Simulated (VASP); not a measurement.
# Br (Cmce) in VASP: single point with PBE

Aim: the single point of Br with PBE.

All numbers are computed with VASP 6.6.1; they aren't measurements. Logs are shortened: lines on timing, memory, paths and dates and some standing lists are left out, and cuts for length are marked.

### 1 The cell of the first run

Symmetry: Cmce, No. 64, orthorhombic system. Conventional cell: a = 6.726 Å, b = 4.645 Å, c = 8.702 Å, α = 90.00°, β = 90.00°, γ = 90.00°. Within 3.0 Å of Br (site symmetry m) lie 1 Br at 2.29 Å.

### 2 Single point, PBE

Contents of INCAR:

```
  PREC = Accurate
  ENCUT = 520
  EDIFF = 1E-6
  ISMEAR = 0
  SIGMA = 0.01
  LREAL = F
  LASPH = T
  NELM = 60
  ALGO = Normal
  ISIF = 2
  LWAVE = F
  LCHARG = F
  GGA = PE
  NBANDS = 22
  LUSENCCL = F
```

Contents of KPOINTS:

```
Automatic mesh
0
Gamma
  4 4 4
```

Contents of POSCAR:

```
Br
1.0
    0.0000000000      0.0000000000      8.7023000000
    0.0000000000     -4.6451000000      0.0000000000
    3.3632500000      2.3225500000     -8.7023000000
Br
4
Direct
    0.1099000000      0.8651000000      0.0000000000
    0.6099000000      0.6349000000      0.0000000000
    0.8901000000      0.1349000000      0.0000000000
    0.3901000000      0.3651000000      0.0000000000
```

Potentials or basis: VASP PAW PBE potentials, release 64 (Br).

Launch:

```sh
cat potpaw_PBE.64/Br/POTCAR > POTCAR
mpirun -np 1 vasp_std > vasp.out
```

OUTCAR:

```text
PREC = Accurate
   ENCUT = 520
   EDIFF = 1E-6
   ISMEAR = 0
   LREAL = F
   LASPH = T
   NELM = 60
   ISIF = 2
   GGA = PE

 ion  position               nearest neighbor table
   1  0.110  0.865  0.000-   3 2.29
   2  0.610  0.635  0.000-   4 2.29
   3  0.890  0.135  0.000-   1 2.29
   4  0.390  0.365  0.000-   2 2.29

  LATTYP: Found a base centered orthorhombic cell.
 ALAT       =     4.6451000000
 B/A-ratio  =     1.4480850789
 C/A-ratio  =     1.8734365245

  Lattice vectors:

 A1 = (  -3.3632500000,   2.3225500000,   0.0000000000)
 A2 = (   3.3632500000,   2.3225500000,   0.0000000000)
 A3 = (   0.0000000000,   0.0000000000,  -8.7023000000)

Analysis of symmetry for initial positions (statically):
=====================================================================
 Subroutine PRICEL returns:
 Original cell was already a primitive cell.

 Routine SETGRP: Setting up the symmetry group for a
 base centered orthorhombic supercell.

 Subroutine GETGRP returns: Found  8 space group operations
 (whereof  4 operations were pure point group operations)
 out of a pool of  8 trial point group operations.

The static configuration has the point symmetry C_2h.
 The point group associated with its full space group is D_2h.

Analysis of symmetry for dynamics (positions and initial velocities):
=====================================================================
 Subroutine PRICEL returns:
 Original cell was already a primitive cell.

 Routine SETGRP: Setting up the symmetry group for a
 base centered orthorhombic supercell.

 Subroutine GETGRP returns: Found  8 space group operations
 (whereof  4 operations were pure point group operations)
 out of a pool of  8 trial point group operations.

The dynamic configuration has the point symmetry C_2h.
 The point group associated with its full space group is D_2h.

 Subroutine INISYM returns: Found  8 space group operations
 (whereof  4 operations are pure point group operations),
 and found     1 'primitive' translations

----------------------------------------------------------------------------------------

                                     Primitive cell

  volume of cell :     135.9528

[... 84 lines left out ...]
   LSORBIT =      F    spin-orbit coupling
   LASPH  =      T    aspherical Exc in radial PAW
   ENCUT  =  520.0 eV  38.22 Ry    6.18 a.u.  16.18  8.64 17.88*2*pi/ulx,y,z
   NELM   =     60;   NELMIN=  2; NELMDL= -5     # of ELM steps
   EDIFF  = 0.1E-05   stopping-criterion for ELM
   LREAL  =      F    real-space projection
   EDIFFG = 0.1E-04   stopping-criterion for IOM
   NSW    =      0    number of steps for IOM
   IBRION =     -1    ionic relax: 0-MD 1-quasi-New 2-CG
   NFREE  =      0    steps in history (QN), initial steepest desc. (CG)
   ISIF   =      2    stress and relaxation
   ISYM   =      2    0-nonsym 1-usesym 2-fastsym
   POTIM  = 0.5000    time-step for ionic-motion
   TEBEG  =    0.0;   TEEND  =   0.0 temperature during run
   PSTRESS=    0.0 pullay stress
   NELECT =      28.0000    total number of electrons
   NUPDOWN=      -1.0000    fix difference up-down
   EMIN   =  10.00;   EMAX   =-10.00  energy-range for DOS
   EFERMI =   0.00;   METHOD = LEGACY
   ISMEAR =     0;   SIGMA  =   0.01  broadening in eV -4-tet -1-fermi 0-gaus
   EFERMI_NEDOS =   21; number of points for ismear=-14 and -15
   IALGO  =     38    algorithm
   IMIX   =      4    mixing-type and parameters
     AMIX     =   0.40;   BMIX     =  1.00
     AMIX_MAG =   1.60;   BMIX_MAG =  1.00
  volume/ion in A,a.u.               =      33.99       229.36
  Fermi-wavevector in a.u.,A,eV,Ry     =   0.966788  1.826965 12.717090  0.934680
  Thomas-Fermi vector in A             =   2.096619
   LORBIT       =      0    0 simple, 1 ext, 2 COOP (PROOUT), +10 PAW based schemes
   GGA     = PE    functional components
   LHFCALC =     F    Hartree Fock is set to
   AEXX    =    0.0000 exact exchange contribution
   IVDW    =     0    specifies the selected vdW correction
   LEPSILON=     F    determine dielectric tensor
   LRPA    =     F    only Hartree local field effects (RPA)
 non-spin polarized calculation
 Gauss-broadening in eV      SIGMA  =   0.01
  energy-cutoff  :      520.00
  volume of cell :      135.95
 maximum number of plane-waves:      3697
 NGX is ok and might be reduce to    70
   NGX = 33   NGY = 17   NGZ = 35

 number of electron      28.0000002 magnetization

 Free energy of the ion-electron system (eV)
  ---------------------------------------------------
  ext. energy  EPLUGINS =         0.00000000
  ---------------------------------------------------
  free energy    TOTEN  =        -6.37311377 eV

  energy without entropy =       -6.37311377  energy(sigma->0) =       -6.37311377

 E-fermi :  -0.2182     XC(G=0):  -7.8584

 val. band max:       -0.3314284919   @ k =   0.5000   0.5000   0.0000
 cond. band min:       1.5445404521   @ k =   0.0000   0.0000   0.0000
 fundamental gap:      1.8759689439
 Fermi energy:        -0.2181788881

 k-point     1 :       0.0000    0.0000    0.0000
  band No.  band energies     occupation
      1     -16.2664      2.00000
      2     -15.9523      2.00000
      3     -13.4411      2.00000
      4     -12.7738      2.00000
      5      -5.2590      2.00000
      6      -4.2634      2.00000
[... 514 lines left out ...]
     21       8.6506      0.00000
     22       8.6506      0.00000

------------------------ aborting loop because EDIFF is reached ----------------------------------------

  FORCE on cell =-STRESS in cart. coord.  units (eV):
  Direction    XX          YY          ZZ          XY          YZ          ZX
  --------------------------------------------------------------------------------------
  -------------------------------------------------------------------------------------
  Total        1.0203147      1.0952574      2.5809622      0.0000000      0.0000000      0.0000000
  in kB       12.0242074     12.9073918     30.4161296      0.0000000      0.0000000      0.0000000
  external PRESSURE =      18.4492429 kB  Pullay stress =       0.0000000 kB

 VOLUME and BASIS-vectors are now :
 -----------------------------------------------------------------------------
  energy-cutoff  :      520.00
  volume of cell :      135.95
      direct lattice vectors                 reciprocal lattice vectors
     0.000000000  0.000000000  8.702300000     0.297331450  0.000000000  0.114912150
     0.000000000 -4.645100000  0.000000000     0.148665725 -0.215280618  0.000000000
     3.363250000  2.322550000 -8.702300000     0.297331450  0.000000000 -0.000000000

 POSITION                                       TOTAL-FORCE (eV/Angst)
 -----------------------------------------------------------------------------------
      0.00000     -4.01848      0.95638        -0.000000      0.423141      0.772159
      0.00000     -2.94917      5.30753         0.000000     -0.423141      0.772159
      0.00000     -0.62662      7.74592         0.000000     -0.423141     -0.772159
      0.00000     -1.69593      3.39477        -0.000000      0.423141     -0.772159
 -----------------------------------------------------------------------------------
    total drift:                               -0.000000      0.000000      0.000000

  FREE ENERGIE OF THE ION-ELECTRON SYSTEM (eV)
  ---------------------------------------------------
  free  energy   TOTEN  =        -6.3731137736 eV

  energy  without entropy=       -6.3731137736  energy(sigma->0) =       -6.37311377
```

stdout:

```text
Offloading initialized ...    1 GPUs detected
 POSCAR found type information on POSCAR Br
 POSCAR found :  1 types and       4 ions
 scaLAPACK will be used selectively (only on CPU)
 LDA part: xc-table for (Slater+PW92), standard interpolation
 POSCAR, INCAR and KPOINTS ok, starting setup
 FFT: planning ... GRIDC
 FFT: planning ... GRID_SOFT
 FFT: planning ... GRID
 WAVECAR not read
 entering main loop
```

Run time: 36 s. Hardware: 1 × NVIDIA H100 80GB with 1 thread of AMD EPYC 7R13 (Zen 3), shared host; peak memory 1.4 GiB.

Results:

```yaml
Free_energy: -6.3731 eV
Pressure: 1.8 GPa
Largest_force: 0.880 eV/Å
Band_gap_on_the_k_mesh: 1.88 eV, indirect (least direct gap 1.92 eV)
```

Forces in eV/Å, atoms in the order of the input:
```
Br   0.000  0.423  0.772
Br   0.000 -0.423  0.772
Br   0.000 -0.423 -0.772
Br   0.000  0.423 -0.772
```

Caveat: the k points lie up to 0.50 Å⁻¹ apart; this functional lacks dispersion, which binds the layers, so the pressure and a relaxed spacing across them are unreliable. A k mesh can miss the band edges.
